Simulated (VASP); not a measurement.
The system is MnCrAs.

```
CELL_PARAMETERS angstrom
3.57799 0.00000 0.00000
0.00000 3.57799 0.00000
0.00000 0.00000 6.12627
ATOMIC_POSITIONS crystal
As 0.50000 0.00000 0.72806
As 0.00000 0.50000 0.27194
Mn 0.50000 0.50000 0.00000
Mn 0.00000 0.00000 0.00000
Cr 0.50000 0.00000 0.33471
Cr 0.00000 0.50000 0.66529
```

The cell comes from a database or a generator and needn't be the stable form of this composition.

```yaml
Program: VASP 6.6.1
Task: relaxation of cell and atoms
Functional: PBE
Potentials_or_basis: VASP PAW PBE potentials, release 64 (As, Mn, Cr)
Cutoff: 580 eV
k_mesh: 6 × 6 × 4
Occupations: fermi-dirac, width 0.05 eV
Spin: collinear spin, ferromagnetic start
Starting_moments: "[0.0, 0.0, 4.0, 4.0, 3.0, 3.0] μB"
```

At the start: pressure 0.3 GPa; volume 13.07 Å³/atom.

**Question.** Where does the relaxation end?

**Answer.** Over 25 steps the energy falls by 15.8 meV/atom and the volume is 13.54 Å³/atom (+3.6 %); space group P4/nmm (No. 129, to 0.05 Å); moment 8.40 μB per cell.

Step by step:
```
step  energy change (eV)  largest force (eV/Å)  pressure (GPa)  volume (Å³)
   1              0.0000                0.1590            0.27        78.43
   2             -0.0045                0.2911            0.94        78.68
   3             -0.0319                0.3534            1.57        79.42
   4             -0.0667                0.4856           -0.43        80.91
   5             -0.0699                0.5228           -1.08        81.47
   6             -0.0709                0.5158           -1.12        81.51
   7             -0.0737                0.4953           -1.20        81.64
   8             -0.0774                0.4574           -1.40        81.89
   9             -0.0767                0.4090           -1.72        82.40
  10             -0.0785                0.4300           -1.58        82.12
  11             -0.0820                0.3894           -1.32        81.96
  12             -0.0896                0.2653           -0.49        81.50
  13             -0.0905                0.0067            1.32        80.58
  14             -0.0925                0.1273            0.46        81.00
  15             -0.0933                0.1016            0.35        81.08
  16             -0.0946                0.0263            0.02        81.30
  17             -0.0947                0.0047           -0.10        81.39
  18             -0.0948                0.0032           -0.04        81.35
  19             -0.0948                0.0059           -0.01        81.33
  20             -0.0948                0.0143            0.05        81.29
  21             -0.0948                0.0120            0.03        81.30
  22             -0.0948                0.0116            0.00        81.31
  23             -0.0948                0.0112           -0.05        81.32
  24             -0.0948                0.0084           -0.03        81.31
  25             -0.0949                0.0011            0.02        81.27
```

Final structure:
```
As Mn Cr
1.0
     3.57221    0.00000    0.00000
     0.00000    3.57221    0.00000
     0.00000    0.00000    6.36876
As Mn Cr
2 2 2
Direct
  0.50000 0.00000 0.73526
  0.00000 0.50000 0.26474
  0.50000 0.50000 0.00000
  0.00000 0.00000 0.00000
  0.50000 0.00000 0.35491
  0.00000 0.50000 0.64509
```

Caveat: only a ferromagnetic start was run, and an antiferromagnetic order may lie lower in energy.

Cost: the PBE cell relaxation behind this (6 atoms in its input) took 25 min of wall time on one MPI rank of AMD EPYC 9R45 (Zen 5). The command was `mpirun -np 1 vasp_std > vasp.out`. The host was shared, so the time is rough.
